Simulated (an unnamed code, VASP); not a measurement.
## SrBrF in two plane-wave programs

One calculation is typed for both programs; each brings its own data sets. How far apart do they land? The cell is taken from a series of runs on this material, whose earlier steps may have relaxed, scaled, displaced or heated it; both programs get it as it stands.

Method: plane waves, with VASP 6.6.1 beside it; PBE with D3(BJ), in the unnamed code.

### Step 1. Set-up

Symmetry: P4/nmm, No. 129, tetragonal system. The conventional cell has a = 4.224 Å, b = 4.224 Å, c = 7.382 Å, α = 90.00°, β = 90.00°, γ = 90.00°. Nearest to Sr lie 4 F at 2.51 Å and 6 Br at 3.23 to 3.96 Å. Br has 6 Sr at 3.23 to 3.96 Å nearest. Nearest to F lie 4 Sr at 2.51 Å. Farther neighbours and most contacts between anions are not listed.

### Step 2. The unnamed code: relaxation of cell and atoms, PBE with D3(BJ)

The unnamed code runs on its default PAW (the set named soft_2) files.

The relaxed volume is the usual yardstick between codes: in a stiff, nearly cubic crystal its relative difference is about their pressure difference at one cell divided by the bulk modulus.

Contents of input.yaml:

```yaml
crystal:
  lattice:
    - [4.22392934, 0.0, 0.0]
    - [0.0, 4.22392934, 0.0]
    - [0.0, 0.0, 7.38159496]
  atoms:
    - { symbol: Sr, position: [0.0, 0.5, 0.81510162] }
    - { symbol: Sr, position: [0.5, 0.0, 0.18489838] }
    - { symbol: Br, position: [0.5, 0.0, 0.64895357] }
    - { symbol: Br, position: [0.0, 0.5, 0.35104643] }
    - { symbol: F, position: [0.5, 0.5, 0.0] }
    - { symbol: F, position: [0.0, 0.0, 0.0] }
kpoints:
  mp_grid: { grid: [6, 6, 4] }
hamiltonian:
  xc: pbe
  dispersion: d3bj
scf:
  occupations: { method: gaussian, width: 0.02 }
output:
  forces: true
  stress: true
  eigenvalues: true
relax:
  adjacent_minimum: "off"
  f_tol: 0.005
  max_steps: 60
  cell: { stress_tol: 0.03 }
```

Started as:

```
dft run input.yaml --threads 8 --pin off --max-ram 16384MiB --backend cpu --events-out ev --progress --plain --runs-dir out
```

Numbers of over 12 decimals in the logs are rounded to 6 here.

Output:

```text
Engine: dft, aarch64-unknown-linux-gnu
Pseudopotentials: kind: paw
Pseudopotential: Sr, paw, valence charge 10, recommended cutoff 420 eV (normal), Sr.paw
Pseudopotential: Br, paw, valence charge 7, recommended cutoff 420 eV (normal), Br.paw
Pseudopotential: F, paw, valence charge 7, recommended cutoff 420 eV (normal), F.paw
Functional definition: PBE
  parameter kappa = 0.804
  parameter beta = 0.066725
  exchange = pbe_x(kappa = kappa, mu = beta*pi^2/3)
  correlation = pbe_c(beta = beta)
Crystal: 6 atoms, lattice volume = 131.699 Å³
Basis set: ecut = 420 eV, 2541 PW (Γ), exchange–correlation on 60×60×100 points (8 copies of the dense FFT grid, shifted against one another)
Bands: 30, of which v1, the nominal top of the filled ones, is band 24 counted from 1 (23 counted from 0)
Symmetry: 16 space group operations
Space group: P4/nmm (ITA 129), of the structure as read, at distance tolerance 5.1e-5 Å
k-points: 30 of 144
Non-local potential: Sr, projectors of the file, l = 0: 3, l = 1: 2, l = 2: 2
Non-local potential: Br, projectors of the file, l = 0: 2, l = 1: 2, l = 2: 2
Non-local potential: F, projectors of the file, l = 0: 2, l = 1: 2, l = 2: 1
PAW form: soft (Blöchl's): semilocal exchange-correlation on the pseudo side does not see the compensation charge
PAW one-centre angular grid: Sr, 110 points (default); XC on 64 Gauss nodes
PAW one-centre angular grid: Br, 110 points (default); XC on 64 Gauss nodes
PAW one-centre angular grid: F, 110 points (default); XC on 64 Gauss nodes
Initial density: superposition of atomic densities (neutral atoms: chi_scale 0, normalization atom), corrected by the library's trained network
Initial wavefunctions: pseudopotential atomic-orbital guess
Functional: x = pbe(κ = 0.804, μ = 0.219515), c = pbe(β = 0.066725)
SCF iter   1: F=—  HF=-14285.719591 eV  |F-HF|=—  |Δ(HF+E_count)|=         —  Δρ=6.43e-4  dr2=3.06e-4  ethr=1.77e-3  ⟨swp⟩=11.5  Hψ=5703  notcnv=0
preconditioner: auto → Resta (q_TF=auto, 2.306 Å⁻¹)  ε∞=3.2  [insulator: Δε(μ)=5.180 eV  Ē_g=13.896 eV  σ=0.020 eV  W_gap=1.00  n_scr=36 (ndim 8)  ℏωp=20.5 eV  f_vac=0.000  D(μ)=0.00/eV (n_scr^D=0)  ε∞_Penn≈3.2]
SCF iter   2: F=—  HF=-14285.721442 eV  |F-HF|=—  |Δ(HF+E_count)|=   1.85e-3  Δρ=4.68e-4  dr2=2.15e-4  ethr=6.37e-7  ⟨swp⟩=4.0  Hψ=2806  notcnv=0  defer=40
SCF iter   3: F=—  HF=-14285.721681 eV  |F-HF|=—  |Δ(HF+E_count)|=   2.39e-4  Δρ=2.74e-4  dr2=4.62e-5  ethr=4.48e-7  ⟨swp⟩=2.0  Hψ=1499  notcnv=0  defer=40
SCF iter   4: F=—  HF=-14285.721749 eV  |F-HF|=—  |Δ(HF+E_count)|=   6.87e-5  Δρ=8.79e-5  dr2=7.36e-6  ethr=9.63e-8  ⟨swp⟩=2.0  Hψ=1499  notcnv=0  defer=40
SCF iter   5: F=—  HF=-14285.721757 eV  |F-HF|=—  |Δ(HF+E_count)|=   7.29e-6  Δρ=3.95e-5  dr2=1.37e-6  ethr=1.53e-8  ⟨swp⟩=2.0  Hψ=1199  notcnv=0  defer=40
SCF iter   6: F=-14285.721760 eV  HF=-14285.721760 eV  |F-HF|=2.66e-7  |Δ(HF+E_count)|=   2.92e-6  Δρ=1.08e-5  dr2=9.15e-8  ethr=2.08e-10  ⟨swp⟩=9.9  Hψ=5228  notcnv=0
SCF 1 converged in 6 iterations: F = -14285.721760 eV  dr2 = 9.15e-8
  greatest PAW one-centre occupation: 0.987 electrons in one spin orbital (limit 2), on the Sr atom at site 1 (counted from 0), in its partial waves of l = 0
relax step   1: F+E_penalty+E_count = -14285.72175986 eV  Δ(F+E_penalty+E_count) = +0.000e0 eV  max|allowed force component| = 7.416e-2 eV/Å  Δτ_max = 0.0000 Å  P = -0.276 GPa  Ω = 131.699 Å³  (6 SCF iters, dr2 threshold 1.00e-7 eV, accepted)
[...]
relax step   4: F+E_penalty+E_count = -14285.72717417 eV  Δ(F+E_penalty+E_count) = -1.468e-4 eV  max|allowed force component| = 9.071e-3 eV/Å  Δτ_max = 0.0023 Å  P = +0.013 GPa  Ω = 130.395 Å³  energy of the carried Pulay correction = +1.501e-3 eV  (6 SCF iters, dr2 threshold 4.52e-9 eV, accepted)
[...]
relax step   5: F+E_penalty+E_count = -14285.72714347 eV  Δ(F+E_penalty+E_count) = +3.070e-5 eV  max|allowed force component| = 2.591e-4 eV/Å  Δτ_max = 0.0014 Å  P = +0.001 GPa  Ω = 130.442 Å³  energy of the carried Pulay correction = +1.447e-3 eV  (5 SCF iters, dr2 threshold 5.14e-9 eV, accepted)
[...]
relax step   6: F+E_penalty+E_count = -14285.72572507 eV  Δ(F+E_penalty+E_count) = +1.418e-3 eV  max|allowed force component| = 2.437e-4 eV/Å  Δτ_max = 0.0000 Å  P = -0.021 GPa  Ω = 130.442 Å³  stress off target by 2.19e-2 GPa  SCF on the basis re-selected at this cell (its energy is not comparable with the rows above)  (6 SCF iters)
basis re-selected at this cell: Δ(F+E_penalty+E_count) = +1.418e-3 eV, ΔP = -0.022 GPa vs the last step (what re-selecting the basis moved, of the pressure what is left beyond the Pulay correction that the steps carried, after the strain that the cell walked since its last selection, with what the two solves' SCF thresholds leave and, on support functions, any second-order correction that the steps lacked; it is no m [...]
SCF converged after 6 iterations
Free energy (F): -14285.725725 eV
Harris-Foulkes:  -14285.725725 eV  (|F-HF|=1.82e-12)
Internal energy: -14285.725725 eV  (E = F + TS)
E sigma→0 (E₀):  -14285.725725 eV
Fermi energy:    7.625708 eV
--- Per-component energies (eV) ---
  E_band       = -249.111369
  E_kinetic    = 1174.445979
  E_local      = -3248.264475  (includes V_loc(G=0)·N_el)
  E_nonlocal   = 691.603452
  E_hartree    = 1055.440252
  E_xc         = -1039.394753
  E_vxc        = -741.142285  (∫ρ·V_xc dr)
  E_paw        = -10283.544382  (= ΣΔE_a)
  E_vpaw       = -236.638661  (= ΣTr[D̂ρ^β])
  E_aug_tail   = 0.004121  (compensation charges beyond the density's cutoff)
  E_ewald      = -2634.660099
  E_disp       = -1.355820  (pairwise vdW)
  E_smearing   = -0.000000  (= −TS)
  E_closure    = -0.000000  (closes the sum)
  Σ components = -14285.725725   (vs F -14285.725725, Δ=0.00e0)
--- Forces (eV/Å), atoms counted from 1 ---
  atom   1  Sr     0.00000000     0.00000000    -0.00009225
  atom   2  Sr     0.00000000     0.00000000     0.00009225
  atom   3  Br    -0.00000000     0.00000000     0.00024368
  atom   4  Br    -0.00000000     0.00000000    -0.00024368
  atom   5  F      0.00000000     0.00000000     0.00000000
  atom   6  F      0.00000000     0.00000000     0.00000000
  max |Σ_I F_I| component: 2.17e-19 eV/Å
--- Stress (GPa, compression-positive) ---
       -0.021877       0.000000       0.000000
        0.000000      -0.021877       0.000000
        0.000000       0.000000      -0.019829
  P = ⅓ Tr σ = -0.0212 GPa (-0.212 kbar)
--- Band table (eV; the first three rows and the last of 30) ---
  k-point 0: bands = [... 20 lower, 4.0195, 4.8907, 5.0352, 5.0352, 10.2162, 10.2386, 11.1256, 11.8743, ... 2 higher]
  k-point 1: bands = [... 20 lower, 4.0552, 4.6437, 5.0157, 5.0157, 10.3999, 10.7019, 11.5437, 11.5646, ... 2 higher]
  k-point 2: bands = [... 20 lower, 4.0921, 4.3150, 4.9948, 4.9948, 10.8367, 10.9778, 11.4177, 12.1408, ... 2 higher]
  k-point 29: bands = [... 20 lower, 4.2630, 4.2630, 4.3884, 4.3884, 12.3291, 12.3291, 12.7156, 12.7156, ... 2 higher]
--- Relaxed structure (5 steps of the walk, 5 accepted, 1 SCFs on fresh bases) ---
  F+E_penalty+E_count = -14285.72572507 eV   max|allowed force component| = 2.437e-4 eV/Å   (the final SCF, on the basis selected at the relaxed cell)
  cell:  # Å, volume = 130.4416 Å³
    - [4.210557, 0, 0.0]
    - [0, 4.210557, 0.0]
    - [0.0, 0.0, 7.357613]
  atoms:
    - { symbol: Sr, position: [0, 0.5, 0.812952] }
    - { symbol: Sr, position: [0.5, 0, 0.187048] }
    - { symbol: Br, position: [0.5, 0, 0.645326] }
    - { symbol: Br, position: [0, 0.5, 0.354674] }
    - { symbol: F, position: [0.5, 0.5, 0] }
    - { symbol: F, position: [0, 0, 0] }
```

Run time: 10 s. Hardware: 8 threads of Arm Neoverse N1, shared host; peak memory 0.57 GiB.

### Step 3. VASP: relaxation of cell and atoms, PBE with D3(BJ)

The same cell, functional, mesh and smearing now go to VASP, with its own data sets.

Lines of VASP's logs that name or quote its potential files are left out.

Contents of INCAR:

```
SYSTEM = SrBrF
PREC = Accurate
ENCUT = 600
EDIFF = 1E-07
NELM = 120
ISMEAR = 0
SIGMA = 0.02
LREAL = .FALSE.
ALGO = Normal
GGA = PE
IVDW = 12
NBANDS = 30
LORBIT = 11
LWAVE = .FALSE.
LCHARG = .FALSE.
ISIF = 3
IBRION = 2
NSW = 80
EDIFFG = -0.005
LASPH = .TRUE.
GGA_COMPAT = .FALSE.
NELMIN = 4
EFERMI = MIDGAP
KPAR = 2
```

Contents of POSCAR:

```
SrBrF
1.0
    4.2239290000      0.0000000000      0.0000000000
    0.0000000000      4.2239290000      0.0000000000
    0.0000000000      0.0000000000      7.3815950000
Sr Br F
2 2 2
Direct
    1.0000000000      0.5000001184      0.8151016142
    0.5000000000      0.0000001184      0.1848983858
    0.5000000000      0.0000001184      0.6489535121
    1.0000000000      0.5000001184      0.3510464879
    0.5000000000      0.5000001184      0.0000000000
    1.0000000000      0.0000001184      0.0000000000
```

Contents of KPOINTS:

```
Automatic mesh
0
Gamma
6 6 4
0 0 0
```

PAW data sets: Sr_sv, Br and F (PBE family, release 64).

Started as:

```
mpirun -np 2 vasp_std
```

Output:

```text
[banner, memory and clock lines left out]
running    2 mpi-ranks, on    1 nodes
 distrk:  each k-point on    1 cores,    2 groups
 distr:  one band on    1 cores,    1 groups

 POSCAR found type information on POSCAR SrBrF
 POSCAR found :  3 types and       6 ions
 LDA part: xc-table for (Slater+PW92), standard interpolation
 POSCAR, INCAR and KPOINTS ok, starting setup
 FFT: planning ... GRIDC
 FFT: planning ... GRID_SOFT
 FFT: planning ... GRID
 WAVECAR not read
 entering main loop
       N       E                     dE             d eps       ncg     rms          rms(c)
DAV:   1     0.350294342133E+03    0.35029E+03   -0.25418E+04  1800   0.163E+03
DAV:   2    -0.540961772459E+01   -0.35570E+03   -0.34400E+03  2396   0.337E+02
DAV:   3    -0.294939697431E+02   -0.24084E+02   -0.24005E+02  2502   0.846E+01
DAV:   4    -0.304264074818E+02   -0.93244E+00   -0.93104E+00  2784   0.128E+01
DAV:   5    -0.304395793510E+02   -0.13172E-01   -0.13170E-01  2278   0.147E+00    0.203E+01
DAV:   6    -0.285841234240E+02    0.18555E+01   -0.86633E+00  2112   0.150E+01    0.151E+01
DAV:   7    -0.285686523310E+02    0.15471E-01   -0.68988E-01  2510   0.467E+00    0.630E+00
DAV:   8    -0.285728152368E+02   -0.41629E-02   -0.80453E-02  2206   0.201E+00    0.624E-01
DAV:   9    -0.285760840179E+02   -0.32688E-02   -0.21399E-02  2610   0.815E-01    0.311E-01
DAV:  10    -0.285768464813E+02   -0.76246E-03   -0.39712E-03  2130   0.376E-01    0.782E-02
DAV:  11    -0.285770349805E+02   -0.18850E-03   -0.45299E-04  2418   0.116E-01    0.337E-02
DAV:  12    -0.285770625132E+02   -0.27533E-04   -0.53069E-05  2290   0.439E-02    0.184E-02
DAV:  13    -0.285770664986E+02   -0.39854E-05   -0.74036E-06  2472   0.151E-02    0.515E-03
DAV:  14    -0.285770667288E+02   -0.23021E-06   -0.15157E-06  2250   0.640E-03    0.301E-03
DAV:  15    -0.285770665522E+02    0.17662E-06   -0.82944E-08  1440   0.177E-03    0.586E-04
DAV:  16    -0.285770665163E+02    0.35915E-07   -0.28118E-08  1440   0.907E-04
   1 F= -.29918731E+02 E0= -.29918731E+02  d E =-.299187E+02
[...]
2 F= -.29920276E+02 E0= -.29920276E+02  d E =-.154538E-02
[...]
3 F= -.29922458E+02 E0= -.29922458E+02  d E =-.372744E-02
[...]
4 F= -.29923284E+02 E0= -.29923284E+02  d E =-.826540E-03
[...]
5 F= -.29923285E+02 E0= -.29923285E+02  d E =-.827034E-03
[...]
6 F= -.29923548E+02 E0= -.29923548E+02  d E =-.262739E-03
[...]
7 F= -.29923612E+02 E0= -.29923612E+02  d E =-.327235E-03
 curvature:  -2.23 expect dE=-0.245E-04 dE for cont linesearch -0.319E-06
 ZBRENT: interpolating
 opt :   2.8602  next Energy=   -29.923613 (dE=-0.328E-03)
 bond charge predicted
       N       E                     dE             d eps       ncg     rms          rms(c)
DAV:   1    -0.285697838586E+02   -0.73946E-04   -0.24309E-04  1830   0.772E-02    0.990E-03
DAV:   2    -0.285697834776E+02    0.38102E-06   -0.10410E-05  2266   0.168E-02    0.417E-03
DAV:   3    -0.285697832418E+02    0.23576E-06   -0.42886E-07  2048   0.381E-03    0.237E-03
DAV:   4    -0.285697831388E+02    0.10304E-06   -0.25764E-07  1816   0.269E-03    0.131E-03
DAV:   5    -0.285697830534E+02    0.85357E-07   -0.32597E-08  1038   0.105E-03
   8 F= -.29923613E+02 E0= -.29923613E+02  d E =-.327714E-03
 curvature:  -2.24 expect dE=-0.231E-04 dE for cont linesearch -0.124E-07
 trial: gam= 0.00531 g(F)=  0.199E-05 g(S)=  0.834E-05 ort =-0.141E-05 (trialstep = 0.184E+01)
 search vector abs. value=  0.103E-04
 reached required accuracy - stopping structural energy minimisation
```

OUTCAR, selected parts (step 3):

```text
ion  position               nearest neighbor table
   1  0.000  0.500  0.815-   5 2.51   6 2.51   6 2.51   5 2.51   3 3.23   3 3.23   3 3.23   3 3.23
                             4 3.43   4 3.96   2 4.05   2 4.05   2 4.05   2 4.05
   2  0.500  0.000  0.185-   5 2.51   6 2.51   5 2.51   6 2.51   4 3.23   4 3.23   4 3.23   4 3.23
                             3 3.43   3 3.96   1 4.05   1 4.05   1 4.05   1 4.05
   3  0.500  0.000  0.649-   1 3.23   1 3.23   1 3.23   1 3.23   2 3.43   2 3.96
   4  0.000  0.500  0.351-   2 3.23   2 3.23   2 3.23   2 3.23   1 3.43   1 3.96
   5  0.500  0.500  0.000-   1 2.51   2 2.51   2 2.51   1 2.51
   6  0.000  0.000  0.000-   1 2.51   2 2.51   1 2.51   2 2.51

  LATTYP: Found a simple tetragonal cell.
 ALAT       =     4.2239290000
 C/A-ratio  =     1.7475660694

 Subroutine GETGRP returns: Found 16 space group operations
 (whereof  8 operations were pure point group operations)

The static configuration has the point symmetry D_2d.
 The point group associated with its full space group is D_4h.

 Found     30 irreducible k-points:

   k-points           NKPTS =     30   k-points in BZ     NKDIM =     30   number of bands    NBANDS=     30

   dimension x,y,z NGX =    36 NGY =   36 NGZ =   60
   dimension x,y,z NGXF=    72 NGYF=   72 NGZF=  120

   ENCUT  =  600.0 eV  44.10 Ry    6.64 a.u.   8.44  8.44 14.74*2*pi/ulx,y,z

   NELECT =      48.0000    total number of electrons

 k-points in reciprocal lattice and weights: Automatic mesh
   0.00000000  0.00000000  0.00000000       0.007
   0.16666667  0.00000000  0.00000000       0.028
   0.33333333  0.00000000  0.00000000       0.028
   0.50000000  0.00000000  0.00000000       0.014
   0.16666667  0.16666667  0.00000000       0.028
   0.33333333  0.16666667  0.00000000       0.056
   0.50000000  0.16666667  0.00000000       0.028
   0.33333333  0.33333333  0.00000000       0.028
   0.50000000  0.33333333  0.00000000       0.028
[...]
0.50000000  0.33333333  0.50000000       0.028
   0.50000000  0.50000000  0.50000000       0.007

 Edisp (eV)   -1.35390

 average (electrostatic) potential at core
       1 -37.9641       2 -37.9641       3 -62.6941       4 -62.6941       5 -76.9711
       6 -76.9711

 E-fermi :   3.3188

 k-point     1 :       0.0000    0.0000    0.0000
  band No.  band energies     occupation
    ...
     20      -0.2897      2.00000
     21      -0.2897      2.00000
     22       0.5854      2.00000
     23       0.7361      2.00000
     24       0.7361      2.00000
     25       5.9014      0.00000
     26       5.9343      0.00000
     27       6.8301      0.00000
     28       7.5682      0.00000
     29       7.7881      0.00000
    ...

 k-point     2 :       0.1667    0.0000    0.0000
  band No.  band energies     occupation
    ...
     20      -0.5026      2.00000
     21      -0.2528      2.00000
     22       0.3816      2.00000
     23       0.6157      2.00000
     24       0.6301      2.00000
     25       6.4057      0.00000
     26       6.5593      0.00000
     27       6.9960      0.00000
     28       7.6431      0.00000
     29       8.0077      0.00000
    ...

 k-point     3 :       0.3333    0.0000    0.0000
  band No.  band energies     occupation
    ...
     20      -0.7973      2.00000
     21      -0.1286      2.00000
     22       0.1794      2.00000
     23       0.3767      2.00000
     24       0.5690      2.00000
     25       7.1240      0.00000
     26       7.1519      0.00000
     27       7.2703      0.00000
     28       7.5579      0.00000
     29       7.7100      0.00000
    ...

 Edisp (eV)   -1.35383

  Total       0.01003     0.01003    -0.02891     0.00000     0.00000     0.00000
  in kB       0.12309     0.12309    -0.35468     0.00000     0.00000     0.00000
  external pressure =       -0.04 kB  Pullay stress =        0.00 kB

  energy-cutoff  :      600.00
  volume of cell :      130.61
      direct lattice vectors                 reciprocal lattice vectors
     4.213948831  0.000000000  0.000000000     0.237307106  0.000000000  0.000000000
     0.000000000  4.213948831  0.000000000     0.000000000  0.237307106  0.000000000
    -0.000000000  0.000000000  7.355010053     0.000000000  0.000000000  0.135961745

 POSITION                                       TOTAL-FORCE (eV/Angst)
 -----------------------------------------------------------------------------------
     -0.00000      2.10697      5.97371        -0.000000      0.000000      0.000042
      2.10697      0.00000      1.38130         0.000000     -0.000000     -0.000042
      2.10697      0.00000      4.74269        -0.000000      0.000000      0.004544
     -0.00000      2.10697      2.61232         0.000000      0.000000     -0.004544
      2.10697      2.10697      0.00000         0.000000     -0.000000     -0.000000
      0.00000      0.00000      0.00000         0.000000     -0.000000     -0.000000
 -----------------------------------------------------------------------------------
    total drift:                                0.000000     -0.001040     -0.000000

  FREE ENERGIE OF THE ION-ELECTRON SYSTEM (eV)
  ---------------------------------------------------
  free  energy   TOTEN  =       -29.9236127037 eV

  energy  without entropy=      -29.9236127037  energy(sigma->0) =      -29.92361270

 reached required accuracy - stopping structural energy minimisation

 total charge
# of ion       s       p       d       tot
------------------------------------------
    1        1.997   5.785   0.168   7.950
    2        1.997   5.785   0.168   7.950
    3        1.604   3.315   0.006   4.925
    4        1.604   3.315   0.006   4.925
    5        1.730   4.376   0.000   6.105
    6        1.730   4.376   0.000   6.105
--------------------------------------------------
tot         10.661  26.952   0.347  37.961

[... 3 further parts left out ...]
```

CONTCAR:

```
SrBrF
   1.00000000000000
     4.2139488310468085    0.0000000000000000    0.0000000000000000
     0.0000000000000000    4.2139488310468085    0.0000000000000000
    -0.0000000000000000    0.0000000000000000    7.3550100529662998
  Sr              Br              F
     2     2     2
Direct
     0.0000000000000000    0.5000001184000027    0.8121959351120112
     0.5000000000000000    0.0000001184000027    0.1878040648879889
     0.5000000000000000    0.0000001184000027    0.6448238233321487
     0.0000000000000000    0.5000001184000027    0.3551761766678510
     0.5000000000000000    0.5000001184000027    0.0000000000000000
     0.0000000000000000    0.0000001184000027    0.0000000000000000
```

### Step 4. Side by side

Known differences besides the potentials themselves: the cutoff is 420 eV in the unnamed code and 600 eV in VASP; the unnamed code adds a Pulay correction to the stress that steers its cell, VASP none. Total energies have different zeros and are not compared.

Both answers:

```tsv
quantity	unnamed code	VASP	difference
volume (Å³)	130.44	130.61	-0.13 %
edge a after relaxation, in the typed setting (Å)	4.211	4.214	-0.08 %
edge c after relaxation, in the typed setting (Å)	7.358	7.355	+0.04 %
```

### Step 5. Summary of results

```
difference in volume (relaxation of cell and atoms, PBE with D3(BJ)) : -0.13 %
```

In words: The difference in volume is -0.13 % (relaxation of cell and atoms, PBE with D3(BJ)), within the 1.2 % picked in this series as the mark of a large difference, as far as the stopping tolerances let one tell. How closely two codes agree says nothing of how well the functional describes the real material.

[Lines on the potential files, build, host, timing and source positions are cut from VASP's logs without a mark.]

[Logs are printed without paths, hosts, clocks, repeated set-up lines and the standing remarks that a program may print on its own settings, such as how far it seeks lower states.]

[Hosts, paths, dates, database ids (printed as entryN), source tags and the programs' standing remarks are cut or masked in the printed files.]

[VASP runs that did not converge can be left out without a line of their own.]
